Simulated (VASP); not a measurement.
# TlInF2 (P4mm) in VASP: further runs

The runs below take TlInF2 through single point, relaxation of cell and atoms, with revPBE.

All numbers are computed with VASP 6.6.1; they aren't measurements. Logs are shortened: lines on timing, memory, paths and dates and some standing lists are left out, and cuts for length are marked.

### Step 1. The cell of the first run

Symmetry: P4mm, No. 99, tetragonal system. Conventional cell: a = 3.915 Å, b = 3.915 Å, c = 7.752 Å, α = 90.00°, β = 90.00°, γ = 90.00°. Within 3.2 Å of Tl (site symmetry 4mm) lie 5 F at 2.46 to 2.87 Å. In (site symmetry 4mm) has 5 F at 2.32 to 2.84 Å within 3.1 Å. Within 3.1 Å of F (site symmetry 4mm) lie 1 In at 2.32 Å and 4 Tl at 2.87 Å. Within 3.3 Å of F (site symmetry 4mm) lie 1 Tl at 2.46 Å and 4 In at 2.84 Å and 4 F at 3.25 Å.

### Step 2. Single point, revPBE

INCAR

```
  PREC = Accurate
  ENCUT = 520
  EDIFF = 1E-7
  ISMEAR = -1
  SIGMA = 0.05
  LREAL = False
  LASPH = True
  NELM = 80
  ALGO = Normal
  ISIF = 2
  LWAVE = False
  LCHARG = False
  GGA = RE
  NBANDS = 28
```

KPOINTS

```
Automatic mesh
0
Gamma
  6 6 4
```

POSCAR

```
TlInF2
1.0
    3.9145954388      0.0000000000      0.0000000000
    0.0000000000      3.9145954388      0.0000000000
    0.0000000000      0.0000000000      7.7522786413
Tl In F
1 1 2
Direct
    0.5000000000      0.0000000000      0.2030819212
    0.0000000000      0.5000000000      0.8057432953
    0.0000000000      0.5000000000      0.1053272755
    0.5000000000      0.0000000000      0.8858475080
```

Potentials or basis: VASP PAW PBE potentials, release 64 (Tl_d, In_d, F).

Command:

```
cat potpaw_PBE.64/Tl_d/POTCAR potpaw_PBE.64/In_d/POTCAR potpaw_PBE.64/F/POTCAR > POTCAR
mpirun -np 1 vasp_std > vasp.out
```

OUTCAR:

```text
PREC = Accurate
   ENCUT = 520
   EDIFF = 1E-7
   ISMEAR = -1
   LREAL = False
   LASPH = True
   NELM = 80
   ISIF = 2
   GGA = RE

 ion  position               nearest neighbor table
   1  0.500  0.000  0.203-   4 2.46   3 2.87   3 2.87   3 2.87   3 2.87
   2  0.000  0.500  0.806-   3 2.32   4 2.84   4 2.84   4 2.84   4 2.84
   3  0.000  0.500  0.105-   2 2.32   1 2.87   1 2.87   1 2.87   1 2.87
   4  0.500  0.000  0.886-   1 2.46   2 2.84   2 2.84   2 2.84   2 2.84

  LATTYP: Found a simple tetragonal cell.
 ALAT       =     3.9145954388
 C/A-ratio  =     1.9803524432

  Lattice vectors:

 A1 = (   3.9145954388,   0.0000000000,   0.0000000000)
 A2 = (   0.0000000000,   3.9145954388,   0.0000000000)
 A3 = (   0.0000000000,   0.0000000000,   7.7522786413)

Analysis of symmetry for initial positions (statically):
=====================================================================
 Subroutine PRICEL returns:
 Original cell was already a primitive cell.

 Routine SETGRP: Setting up the symmetry group for a
 simple tetragonal supercell.

 Subroutine GETGRP returns: Found  8 space group operations
 (whereof  4 operations were pure point group operations)
 out of a pool of 16 trial point group operations.

The static configuration has the point symmetry C_2v.
 The point group associated with its full space group is C_4v.

Analysis of symmetry for dynamics (positions and initial velocities):
=====================================================================
 Subroutine PRICEL returns:
 Original cell was already a primitive cell.

 Routine SETGRP: Setting up the symmetry group for a
 simple tetragonal supercell.

 Subroutine GETGRP returns: Found  8 space group operations
 (whereof  4 operations were pure point group operations)
 out of a pool of 16 trial point group operations.

The dynamic configuration has the point symmetry C_2v.
 The point group associated with its full space group is C_4v.

 Subroutine INISYM returns: Found  8 space group operations
 (whereof  4 operations are pure point group operations),
 and found     1 'primitive' translations

----------------------------------------------------------------------------------------

                                     Primitive cell

  volume of cell :     118.7964

  direct lattice vectors                    reciprocal lattice vectors
     3.914595439  0.000000000  0.000000000     0.255454239  0.000000000  0.000000000
     0.000000000  3.914595439  0.000000000     0.000000000  0.255454239  0.000000000
     0.000000000  0.000000000  7.752278641     0.000000000  0.000000000  0.128994331

  length of vectors
     3.914595439  3.914595439  7.752278641     0.255454239  0.255454239  0.128994331

  position of ions in fractional coordinates (direct lattice)
     0.500000000  0.000000000  0.203081921
     0.000000000  0.500000000  0.805743295
     0.000000000  0.500000000  0.105327276
     0.500000000  0.000000000  0.885847508

  ion indices of the primitive-cell ions
   primitive index   ion index
                 1           1
                 2           2
                 3           3
                 4           4

----------------------------------------------------------------------------------------

 KPOINTS: Automatic mesh

Automatic generation of k-mesh.
 Grid dimensions read from file:
 generate k-points for:    6    6    4

 Generating k-lattice:

  Cartesian coordinates                     Fractional coordinates (reciprocal lattice)
     0.042575707  0.000000000  0.000000000     0.166666667  0.000000000  0.000000000
     0.000000000  0.042575707  0.000000000     0.000000000  0.166666667  0.000000000
     0.000000000  0.000000000  0.032248583     0.000000000  0.000000000  0.250000000

  Length of vectors
     0.042575707  0.042575707  0.032248583

  Shift w.r.t. Gamma in fractional coordinates (k-lattice)
     0.000000000  0.000000000  0.000000000

 Subroutine IBZKPT returns following result:
 ===========================================

 Found     30 irreducible k-points:

 Following reciprocal coordinates:
            Coordinates               Weight
  0.000000  0.000000  0.000000      1.000000
  0.166667  0.000000  0.000000      4.000000
  0.333333  0.000000  0.000000      4.000000
  0.500000  0.000000  0.000000      2.000000
  0.166667  0.166667  0.000000      4.000000
  0.333333  0.166667  0.000000      8.000000
[... 16 lines left out ...]
  0.333333  0.000000  0.500000      4.000000
  0.500000  0.000000  0.500000      2.000000
 [... further k-points ...]
   k-points           NKPTS =     30   k-points in BZ     NKDIM =     30   number of bands    NBANDS=     28
   number of dos      NEDOS =    301   number of ions     NIONS =      4
   total plane-waves  NPLWV =  54000
   dimension x,y,z NGX =    30 NGY =   30 NGZ =   60
   dimension x,y,z NGXF=    60 NGYF=   60 NGZF=  120
   ions per type =               1   1   2
   NGX,Y,Z   is equivalent  to a cutoff of  12.74, 12.74, 12.87 a.u.
   NGXF,Y,Z  is equivalent  to a cutoff of  25.48, 25.48, 25.73 a.u.
 SYSTEM =  unknown system
   PREC   = accura    normal or accurate (medium, high low for compatibility)
   ISTART =      0    job   : 0-new  1-cont  2-samecut
   ICHARG =      2    charge: 1-file 2-atom 10-const
   ISPIN  =      1    spin polarized calculation?
   LNONCOLLINEAR =      F non collinear calculations
   LSORBIT =      F    spin-orbit coupling
   LASPH  =      T    aspherical Exc in radial PAW
   ENCUT  =  520.0 eV  38.22 Ry    6.18 a.u.   7.28  7.28 14.41*2*pi/ulx,y,z
   NELM   =     80;   NELMIN=  2; NELMDL= -5     # of ELM steps
   EDIFF  = 0.1E-06   stopping-criterion for ELM
   LREAL  =      F    real-space projection
   EDIFFG = 0.1E-05   stopping-criterion for IOM
   NSW    =      0    number of steps for IOM
   IBRION =     -1    ionic relax: 0-MD 1-quasi-New 2-CG
   NFREE  =      0    steps in history (QN), initial steepest desc. (CG)
   ISIF   =      2    stress and relaxation
   ISYM   =      2    0-nonsym 1-usesym 2-fastsym
   POTIM  = 0.5000    time-step for ionic-motion
   TEBEG  =    0.0;   TEEND  =   0.0 temperature during run
   PSTRESS=    0.0 pullay stress
   NELECT =      40.0000    total number of electrons
   NUPDOWN=      -1.0000    fix difference up-down
   EMIN   =  10.00;   EMAX   =-10.00  energy-range for DOS
   EFERMI =   0.00;   METHOD = LEGACY
   ISMEAR =    -1;   SIGMA  =   0.05  broadening in eV -4-tet -1-fermi 0-gaus
   EFERMI_NEDOS =   21; number of points for ismear=-14 and -15
   IALGO  =     38    algorithm
   IMIX   =      4    mixing-type and parameters
     AMIX     =   0.40;   BMIX     =  1.00
     AMIX_MAG =   1.60;   BMIX_MAG =  1.00
  volume/ion in A,a.u.               =      29.70       200.42
  Fermi-wavevector in a.u.,A,eV,Ry     =   1.138921  2.152249 17.648690  1.297142
  Thomas-Fermi vector in A             =   2.275625
   LORBIT       =      0    0 simple, 1 ext, 2 COOP (PROOUT), +10 PAW based schemes
   GGA     = RE    functional components
   LHFCALC =     F    Hartree Fock is set to
   AEXX    =    0.0000 exact exchange contribution
   IVDW    =     0    specifies the selected vdW correction
   LEPSILON=     F    determine dielectric tensor
   LRPA    =     F    only Hartree local field effects (RPA)
 non-spin polarized calculation
  energy-cutoff  :      520.00
  volume of cell :      118.80
 maximum number of plane-waves:      3226
 NGX is ok and might be reduce to    30
   NGX = 15   NGY = 15   NGZ = 29

 number of electron      39.9999996 magnetization

 Free energy of the ion-electron system (eV)
  ---------------------------------------------------
  ext. energy  EPLUGINS =         0.00000000
  ---------------------------------------------------
  free energy    TOTEN  =       -14.24271118 eV

  energy without entropy =      -14.24271118  energy(sigma->0) =      -14.24271118

 E-fermi :   1.6917     XC(G=0):  -7.1805

 val. band max:        0.5789552118   @ k =   0.5000   0.0000   0.5000
 cond. band min:       3.0653917550   @ k =   0.5000   0.0000   0.5000
 fundamental gap:      2.4864365432
 Fermi energy:         1.6916936638

 k-point     1 :       0.0000    0.0000    0.0000
  band No.  band energies     occupation
      1     -20.9698      2.00000
      2     -20.5591      2.00000
      3     -12.1531      2.00000
      4     -12.0491      2.00000
      5     -12.0257      2.00000
      6     -12.0257      2.00000
[... 20 lines left out ...]
     27       9.7934      0.00000
     28       9.7945      0.00000

 k-point     2 :       0.1667    0.0000    0.0000
  band No.  band energies     occupation
      1     -20.9604      2.00000
      2     -20.5586      2.00000
      3     -12.1408      2.00000
      4     -12.0577      2.00000
      5     -12.0313      2.00000
      6     -12.0248      2.00000
[... 20 lines left out ...]
     27      10.3101      0.00000
     28      10.4997      0.00000

 k-point     3 :       0.3333    0.0000    0.0000
  band No.  band energies     occupation
      1     -20.9409      2.00000
      2     -20.5577      2.00000
      3     -12.1200      2.00000
      4     -12.0743      2.00000
      5     -12.0407      2.00000
      6     -12.0232      2.00000
[... 20 lines left out ...]
     27       9.8833      0.00000
     28      10.8504      0.00000

 k-point     4 :       0.5000    0.0000    0.0000
  band No.  band energies     occupation
      1     -20.9311      2.00000
      2     -20.5577      2.00000
      3     -12.1119      2.00000
      4     -12.0826      2.00000
      5     -12.0453      2.00000
      6     -12.0224      2.00000
[... 578 lines left out ...]
     27      10.9626      0.00000
     28      11.4963      0.00000

 k-point    23 :       0.3333    0.0000    0.5000
  band No.  band energies     occupation
      1     -20.9409      2.00000
      2     -20.5578      2.00000
      3     -12.1200      2.00000
      4     -12.0743      2.00000
      5     -12.0407      2.00000
      6     -12.0231      2.00000
[... 20 lines left out ...]
     27       9.7661      0.00000
     28      10.0770      0.00000

 k-point    24 :       0.5000    0.0000    0.5000
  band No.  band energies     occupation
      1     -20.9310      2.00000
      2     -20.5576      2.00000
      3     -12.1119      2.00000
      4     -12.0826      2.00000
      5     -12.0453      2.00000
      6     -12.0224      2.00000
[... 20 lines left out ...]
     27       8.9546      0.00000
     28       9.1133      0.00000

 [... further k-points ...]

------------------------ aborting loop because EDIFF is reached ----------------------------------------

  FORCE on cell =-STRESS in cart. coord.  units (eV):
  Direction    XX          YY          ZZ          XY          YZ          ZX
  --------------------------------------------------------------------------------------
  -------------------------------------------------------------------------------------
  Total       -0.0932838     -0.0932838      0.0091525      0.0000000      0.0000000      0.0000000
  in kB       -1.2580956     -1.2580956      0.1234374      0.0000000      0.0000000      0.0000000
  external PRESSURE =      -0.7975846 kB  Pullay stress =       0.0000000 kB

 VOLUME and BASIS-vectors are now :
 -----------------------------------------------------------------------------
  energy-cutoff  :      520.00
  volume of cell :      118.80
      direct lattice vectors                 reciprocal lattice vectors
     3.914595439  0.000000000  0.000000000     0.255454239  0.000000000  0.000000000
     0.000000000  3.914595439  0.000000000     0.000000000  0.255454239  0.000000000
     0.000000000  0.000000000  7.752278641     0.000000000  0.000000000  0.128994331

 POSITION                                       TOTAL-FORCE (eV/Angst)
 -----------------------------------------------------------------------------------
      1.95730      0.00000      1.57435         0.000000      0.000000      0.010871
      0.00000      1.95730      6.24635         0.000000      0.000000     -0.026960
      0.00000      1.95730      0.81653         0.000000      0.000000      0.021518
      1.95730      0.00000      6.86734         0.000000      0.000000     -0.005429
 -----------------------------------------------------------------------------------
    total drift:                                0.000000      0.000000     -0.000413

  FREE ENERGIE OF THE ION-ELECTRON SYSTEM (eV)
  ---------------------------------------------------
  free  energy   TOTEN  =       -14.2427111786 eV

  energy  without entropy=      -14.2427111785  energy(sigma->0) =      -14.24271118
```

Wall time 69 s (1 thread of AMD EPYC 7R13 (Zen 3), shared host); peak memory 0.25 GiB.

What came out:

- Free energy: -14.2427 eV
- Pressure: -0.1 GPa
- Largest force: 0.027 eV/Å
- Band gap on the k mesh: 2.49 eV

Forces on the atoms (eV/Å):
```
Tl   0.000  0.000  0.011
In   0.000  0.000 -0.027
F    0.000  0.000  0.022
F    0.000  0.000 -0.005
```

Stress tensor (GPa, compression positive):
```
-0.13  0.00  0.00
 0.00 -0.13  0.00
 0.00  0.00  0.01
```

Levels at points of the mesh, in eV from the valence-band top:
| k point | band 18 | band 19 | band 20 | band 21 | band 22 | band 23 |
| --- | --- | --- | --- | --- | --- | --- |
| (0.00, 0.00, 0.00) | -2.46 | -2.46 | -0.88 | 3.03 | 6.12 | 7.47 |
| (0.50, 0.00, 0.00) | -2.45 | -1.37 | -0.04 | 2.79 | 3.01 | 5.13 |
| (0.50, 0.50, 0.00) | -2.73 | -1.62 | -0.12 | 4.03 | 4.03 | 4.53 |
| (0.00, 0.00, 0.50) | -2.46 | -2.46 | -1.14 | 3.77 | 4.72 | 7.44 |
| (0.50, 0.00, 0.50) | -2.45 | -1.34 | 0.00 | 2.49 | 2.69 | 5.90 |
| (0.50, 0.50, 0.50) | -2.73 | -1.58 | -0.08 | 3.96 | 3.96 | 4.54 |

Caveat: the PAW data sets were made with another functional, which shifts forces and pressure a little; spin-orbit coupling is left out, which moves the levels of the heavy elements.

(Part 1 of 2 ends here.)
